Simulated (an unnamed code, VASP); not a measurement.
# Ti6O (P-31c) in two plane-wave programs, part 2 of 2

One calculation is typed for both programs; each brings its own data sets. How far apart do they land? The cell is taken from a series of runs on this material, whose earlier steps may have relaxed, scaled, displaced or heated it; both programs get it as it stands.

VASP 6.6.1 and the unnamed code.

So far: The starting structure; the unnamed code: relaxation of cell and atoms, PBE.

**3. VASP: relaxation of cell and atoms, PBE**

Level of this step: PBE, no spin polarisation; plane waves and PAW (Ti_sv, O) (VASP).

The same cell, functional, mesh and smearing now go to VASP, with its own data sets.

Lines of VASP's logs that name or quote its potential files are left out.

INCAR reads:

```
SYSTEM = Ti6O
PREC = Accurate
ENCUT = 600
EDIFF = 1E-07
NELM = 120
ISMEAR = -1
SIGMA = 0.05
LREAL = .FALSE.
ALGO = Normal
GGA = PE
NBANDS = 96
LASPH = .TRUE.
LORBIT = 11
LWAVE = .FALSE.
LCHARG = .FALSE.
ISIF = 3
IBRION = 2
NSW = 80
EDIFFG = -0.005
GGA_COMPAT = .FALSE.
NELMIN = 4
KPAR = 4
```

POSCAR reads:

```
Ti6O
1.0
    5.1053000000      0.0000000000      0.0000000000
   -2.5526500000      4.4213200000      0.0000000000
    0.0000000000      0.0000000000      9.4549220000
Ti O
12 2
Direct
    0.6681924781      0.6637988203      0.3811834725
    0.3318077238      0.9956065157      0.8811834725
    0.6637987919      0.9956065157      0.6188165275
    0.6637988142      0.6681923046      0.8811834725
    0.3362011858      0.3318076954      0.1188165275
    0.9956065097      0.3318076954      0.3811834725
    0.3362012081      0.0043934843      0.3811834725
    0.6681924721      0.0043934843      0.1188165275
    0.0043934620      0.3362011797      0.8811834725
    0.3318077178      0.3362011797      0.6188165275
    0.0043934903      0.6681923046      0.6188165275
    0.9956065380      0.6637988203      0.1188165275
    0.6666666290      0.3333332579      0.2499999471
    0.3333333710      0.6666667421      0.7499999471
```

KPOINTS reads:

```
Automatic mesh
0
Gamma
9 9 4
0 0 0
```

Potentials, in the order of the species: Ti_sv and O (PBE family, release 64).

Started as:

```sh
mpirun -np 4 vasp_std
```

Numbers of over 12 decimals in the logs are rounded to 6 here.

The program printed:

```text
[banner, memory and clock lines left out]
running    4 mpi-ranks, on    1 nodes
 distrk:  each k-point on    1 cores,    4 groups
 distr:  one band on    1 cores,    1 groups

 POSCAR found type information on POSCAR TiO
 POSCAR found :  2 types and      14 ions
 LDA part: xc-table for (Slater+PW92), standard interpolation
 POSCAR, INCAR and KPOINTS ok, starting setup
 FFT: planning ... GRIDC
 FFT: planning ... GRID_SOFT
 FFT: planning ... GRID
 WAVECAR not read
 entering main loop
       N       E                     dE             d eps       ncg     rms          rms(c)
DAV:   1     0.258348279417E+04    0.25835E+04   -0.81996E+04  8328   0.225E+03
DAV:   2     0.297337384496E+03   -0.22861E+04   -0.22332E+04  8256   0.695E+02
DAV:   3    -0.696358704569E+02   -0.36697E+03   -0.35197E+03 12072   0.236E+02
DAV:   4    -0.127305975687E+03   -0.57670E+02   -0.56649E+02 12224   0.786E+01
DAV:   5    -0.132688447704E+03   -0.53825E+01   -0.53624E+01 13032   0.215E+01    0.341E+01
DAV:   6    -0.115207511807E+03    0.17481E+02   -0.86752E+01 10992   0.454E+01    0.947E+00
DAV:   7    -0.115349177012E+03   -0.14167E+00   -0.11264E+01 11432   0.102E+01    0.595E+00
DAV:   8    -0.115435689265E+03   -0.86512E-01   -0.76221E-01 11608   0.357E+00    0.328E+00
DAV:   9    -0.115503779545E+03   -0.68090E-01   -0.46389E-01 10304   0.259E+00    0.109E+00
DAV:  10    -0.115489179975E+03    0.14600E-01   -0.18270E-01 11200   0.154E+00    0.211E-01
DAV:  11    -0.115491005636E+03   -0.18257E-02   -0.13482E-02 11352   0.427E-01    0.148E-01
DAV:  12    -0.115490708903E+03    0.29673E-03   -0.16101E-03 12608   0.148E-01    0.385E-02
DAV:  13    -0.115490700027E+03    0.88764E-05   -0.31792E-04 12424   0.507E-02    0.181E-02
DAV:  14    -0.115490696302E+03    0.37246E-05   -0.46975E-05 10840   0.221E-02    0.541E-03
DAV:  15    -0.115490696375E+03   -0.72650E-07   -0.27758E-06 10408   0.734E-03    0.351E-03
DAV:  16    -0.115490697059E+03   -0.68424E-06   -0.10536E-06  7608   0.297E-03    0.112E-03
DAV:  17    -0.115490697483E+03   -0.42339E-06   -0.82463E-08  5224   0.152E-03    0.279E-04
DAV:  18    -0.115490697701E+03   -0.21864E-06   -0.36249E-08  5160   0.100E-03    0.885E-05
DAV:  19    -0.115490697691E+03    0.10714E-07   -0.17565E-08  5160   0.623E-04
   1 F= -.11549070E+03 E0= -.11545422E+03  d E =-.115491E+03
[...]
2 F= -.11549157E+03 E0= -.11545444E+03  d E =-.872556E-03
[...]
3 F= -.11549598E+03 E0= -.11545916E+03  d E =-.527953E-02
[...]
4 F= -.11549598E+03 E0= -.11545917E+03  d E =-.527798E-02
[...]
5 F= -.11549617E+03 E0= -.11545928E+03  d E =-.189711E-03
 trial-energy change:   -0.000190  1 .order   -0.000193   -0.000305   -0.000081
 step:   1.2700(harm=  1.2264)  dis= 0.00088  next Energy=  -115.496182 (dE=-0.206E-03)
 bond charge predicted
       N       E                     dE             d eps       ncg     rms          rms(c)
DAV:   1    -0.115496042213E+03    0.12308E-03   -0.83834E-03  9224   0.822E-01    0.660E-02
DAV:   2    -0.115496211994E+03   -0.16978E-03   -0.25273E-03  8784   0.241E-01    0.472E-02
DAV:   3    -0.115496178175E+03    0.33819E-04   -0.18421E-04 11048   0.752E-02    0.172E-02
DAV:   4    -0.115496176772E+03    0.14029E-05   -0.32186E-05 11072   0.257E-02    0.463E-03
DAV:   5    -0.115496177309E+03   -0.53650E-06   -0.53023E-06 11216   0.145E-02    0.246E-03
DAV:   6    -0.115496177870E+03   -0.56175E-06   -0.70837E-07 10144   0.350E-03    0.942E-04
DAV:   7    -0.115496177982E+03   -0.11196E-06   -0.55791E-08  5128   0.135E-03    0.388E-04
DAV:   8    -0.115496178039E+03   -0.56702E-07   -0.47009E-08  5048   0.878E-04
   6 F= -.11549618E+03 E0= -.11545926E+03  d E =-.202371E-03
 curvature:  -0.61 expect dE=-0.552E-05 dE for cont linesearch -0.277E-06
 trial: gam= 0.06912 g(F)=  0.504E-05 g(S)=  0.404E-05 ort =-0.125E-04 (trialstep = 0.976E+00)
 search vector abs. value=  0.899E-05
 reached required accuracy - stopping structural energy minimisation
```

Parts of OUTCAR (step 3):

```text
ion  position               nearest neighbor table
   1  0.668  0.664  0.381-  13 2.09  10 2.81  11 2.82   3 2.82   6 2.92   7 2.92
   2  0.332  0.996  0.881-  14 2.09   8 2.81  12 2.82   5 2.82   4 2.92   9 2.92
   3  0.664  0.996  0.619-  14 2.09   7 2.81   6 2.82   1 2.82  11 2.92  10 2.92
   4  0.664  0.668  0.881-  14 2.09   5 2.81   8 2.82  12 2.82   2 2.92   9 2.92
   5  0.336  0.332  0.119-  13 2.09   4 2.81   9 2.82   2 2.82  12 2.92   8 2.92
   6  0.996  0.332  0.381-  13 2.09  11 2.81  10 2.82   3 2.82   1 2.92   7 2.92
   7  0.336  0.004  0.381-  13 2.09   3 2.81  10 2.82  11 2.82   6 2.92   1 2.92
   8  0.668  0.004  0.119-  13 2.09   2 2.81   9 2.82   4 2.82  12 2.92   5 2.92
   9  0.004  0.336  0.881-  14 2.09  12 2.81   8 2.82   5 2.82   4 2.92   2 2.92
  10  0.332  0.336  0.619-  14 2.09   1 2.81   6 2.82   7 2.82  11 2.92   3 2.92
  11  0.004  0.668  0.619-  14 2.09   6 2.81   1 2.82   7 2.82   3 2.92  10 2.92
  12  0.996  0.664  0.119-  13 2.09   9 2.81   4 2.82   2 2.82   5 2.92   8 2.92
  13  0.667  0.333  0.250-   5 2.09   8 2.09  12 2.09   7 2.09   6 2.09   1 2.09
  14  0.333  0.667  0.750-   3 2.09  11 2.09  10 2.09   2 2.09   4 2.09   9 2.09

  LATTYP: Found a hexagonal cell.
 ALAT       =     5.1053000000
 C/A-ratio  =     1.8519816661

 Subroutine GETGRP returns: Found 12 space group operations
 (whereof  6 operations were pure point group operations)

The static configuration has the point symmetry S_6 .
 The point group associated with its full space group is D_3d.

 Found     43 irreducible k-points:

   k-points           NKPTS =     43   k-points in BZ     NKDIM =     43   number of bands    NBANDS=     96

   dimension x,y,z NGX =    42 NGY =   42 NGZ =   80
   dimension x,y,z NGXF=    84 NGYF=   84 NGZF=  160

   ENCUT  =  600.0 eV  44.10 Ry    6.64 a.u.  10.20 10.20 18.88*2*pi/ulx,y,z

   NELECT =     156.0000    total number of electrons

 k-points in reciprocal lattice and weights: Automatic mesh
   0.00000000  0.00000000  0.00000000       0.003
   0.11111111  0.00000000  0.00000000       0.019
   0.22222222  0.00000000  0.00000000       0.019
   0.33333333  0.00000000  0.00000000       0.019
   0.44444444  0.00000000  0.00000000       0.019
   0.11111111  0.11111111  0.00000000       0.019
   0.22222222  0.11111111  0.00000000       0.037
   0.33333333  0.11111111  0.00000000       0.037
   0.44444444  0.11111111  0.00000000       0.019
[...]
0.33333333  0.22222222  0.50000000       0.037
   0.33333333  0.33333333  0.50000000       0.006

 average (electrostatic) potential at core
       1 -72.2777       2 -72.2777       3 -72.2777       4 -72.2777       5 -72.2777
       6 -72.2777       7 -72.2777       8 -72.2777       9 -72.2776      10 -72.2777
      11 -72.2777      12 -72.2777      13 -69.3215      14 -69.3215

 E-fermi :   8.5917

 k-point     1 :       0.0000    0.0000    0.0000
  band No.  band energies     occupation
    ...
     76       8.3055      1.99348
     77       8.3055      1.99348
     78       8.4969      1.73888
     79       8.4969      1.73888
     80       8.5595      1.31158
     81       9.0685      0.00014
     82       9.0685      0.00014
     83       9.0776      0.00012
     84       9.0776      0.00012
     85       9.0905      0.00009
    ...

 k-point     2 :       0.1111    0.0000    0.0000
  band No.  band energies     occupation
    ...
     76       8.2643      1.99713
     77       8.3197      1.99136
     78       8.4574      1.87241
     79       8.5288      1.55739
     80       8.5415      1.46329
     81       8.9252      0.00253
     82       8.9627      0.00120
     83       9.0860      0.00010
     84       9.0978      0.00008
     85       9.1576      0.00002
    ...

 k-point     3 :       0.2222    0.0000    0.0000
  band No.  band energies     occupation
    ...
     76       8.3062      1.99339
     77       8.3595      1.98095
     78       8.5087      1.68038
     79       8.5535      1.36399
     80       8.5893      1.02367
     81       8.8092      0.02548
     82       8.8967      0.00447
     83       9.1157      0.00006
     84       9.1981      0.00001
     85       9.2554      0.00000
    ...

  Total        0.0230103      0.0230103     -0.0106983      0.0000000      0.0000000      0.0000000
  in kB        0.1716056      0.1716057     -0.0797855      0.0000000      0.0000000      0.0000000
  external PRESSURE =       0.0878086 kB  Pullay stress =       0.0000000 kB

  energy-cutoff  :      600.00
  volume of cell :      214.83
      direct lattice vectors                 reciprocal lattice vectors
     5.112611924  0.000000000 -0.000000000     0.195594740  0.112926663 -0.000000000
    -2.556305962  4.427652314  0.000000000    -0.000000000  0.225853326  0.000000000
     0.000000000  0.000000000  9.490400627     0.000000000 -0.000000000  0.105369630

 POSITION                                       TOTAL-FORCE (eV/Angst)
 -----------------------------------------------------------------------------------
      1.71851      2.94035      3.61625        -0.002253      0.001728     -0.000805
     -0.84936      4.40955      8.36145        -0.000370      0.002815     -0.000805
      0.84936      4.40955      5.87415         0.000370      0.002815      0.000805
      1.68716      2.95845      8.36145         0.002623     -0.001087     -0.000805
      0.86915      1.46921      1.12895        -0.002623      0.001087      0.000805
      4.24347      1.46921      3.61625         0.002623      0.001087     -0.000805
      1.70694      0.01810      3.61625        -0.000370     -0.002815     -0.000805
      3.40567      0.01810      1.12895         0.000370     -0.002815      0.000805
     -0.83780      1.48730      8.36145        -0.002253     -0.001728     -0.000805
      0.83780      1.48730      5.87415         0.002253     -0.001728      0.000805
     -1.68716      2.95845      5.87415        -0.002623     -0.001087      0.000805
      3.39410      2.94035      1.12895         0.002253      0.001728      0.000805
      2.55631      1.47588      2.37260         0.000000      0.000000     -0.000000
     -0.00000      2.95177      7.11780         0.000000      0.000000     -0.000000
 -----------------------------------------------------------------------------------
    total drift:                               -0.003830     -0.003801     -0.006774

  FREE ENERGIE OF THE ION-ELECTRON SYSTEM (eV)
  ---------------------------------------------------
  free  energy   TOTEN  =      -115.4961780391 eV

  energy  without entropy=     -115.4223365791  energy(sigma->0) =     -115.45925731

 reached required accuracy - stopping structural energy minimisation

 total charge
# of ion       s       p       d       tot
------------------------------------------
    1        2.229   6.140   1.884  10.252
    2        2.229   6.140   1.884  10.252
    3        2.229   6.140   1.884  10.252
    4        2.229   6.140   1.884  10.252
    5        2.229   6.140   1.884  10.252
    6        2.229   6.140   1.884  10.252
    7        2.229   6.140   1.884  10.252
    8        2.229   6.140   1.884  10.252
    9        2.229   6.140   1.884  10.252
   10        2.229   6.140   1.884  10.252
   11        2.229   6.140   1.884  10.252
   12        2.229   6.140   1.884  10.252
   13        1.559   3.506   0.000   5.066
   14        1.559   3.506   0.000   5.066
--------------------------------------------------
tot         29.865  80.688  22.603 133.156

[... 3 further parts left out ...]
```

CONTCAR:

```
Ti6O
   1.00000000000000
     5.1126119240107606    0.0000000000000000   -0.0000000000000000
    -2.5563059620053803    4.4276523141148063    0.0000000000000000
     0.0000000000000000    0.0000000000000000    9.4904006274451245
  Ti              O
    12     2
Direct
     0.6681752938337632    0.6640872580181564    0.3810432717331183
     0.3318249080664418    0.9959121376844929    0.8810432717331185
     0.6640872296180513    0.9959121376844929    0.6189567282668815
     0.6640872519179499    0.6681751203336562    0.8810432717331185
     0.3359127480820500    0.3318248796663437    0.1189567282668816
     0.9959121316842883    0.3318248796663437    0.3810432717331183
     0.3359127703819488    0.0040878623155070    0.3810432717331183
     0.6681752878335585    0.0040878623155070    0.1189567282668816
     0.0040878400156083    0.3359127419818436    0.8810432717331185
     0.3318249020662371    0.3359127419818436    0.6189567282668815
     0.0040878683157045    0.6681751203336562    0.6189567282668815
     0.9959121599843916    0.6640872580181564    0.1189567282668816
     0.6666666289999981    0.3333332579000015    0.2499999471000010
     0.3333333710000019    0.6666667420999985    0.7499999471000010
```

The run keeps the 12 symmetry operations of its start, so it cannot find a distortion of lower symmetry.

**4. Comparison**

Known differences besides the potentials themselves: the cutoff is 420 eV in the unnamed code and 600 eV in VASP; the unnamed code adds a Pulay correction to the stress that steers its cell, VASP none. Total energies have different zeros and are not compared.

The two programs side by side:

| quantity | unnamed code | VASP | difference |
| --- | --- | --- | --- |
| volume (Å³) | 215.01 | 214.83 | +0.08 % |
| edge a after relaxation, in the typed setting (Å) | 5.115 | 5.113 | +0.05 % |
| edge c after relaxation, in the typed setting (Å) | 9.489 | 9.490 | -0.02 % |

**5. Summary of results**

- difference in volume (relaxation of cell and atoms, PBE): 0.083 %

What this shows: The difference in volume is 0.083 % (relaxation of cell and atoms, PBE), within the 1.2 % picked in this series as the mark of a large difference, as far as the stopping tolerances let one tell. Such differences can come from data sets, numerical settings and the points named under the comparisons, not from the functional's error against experiment.

[Lines on the potential files, build, host, timing and source positions are cut from VASP's logs without a mark.]

[Logs are printed without paths, hosts, clocks, repeated set-up lines and the standing remarks that a program may print on its own settings, such as how far it seeks lower states.]

[Hosts, paths, dates, database ids (printed as entryN), source tags and the programs' standing remarks are cut or masked in the printed files.]

[VASP runs that did not converge can be left out without a line of their own.]
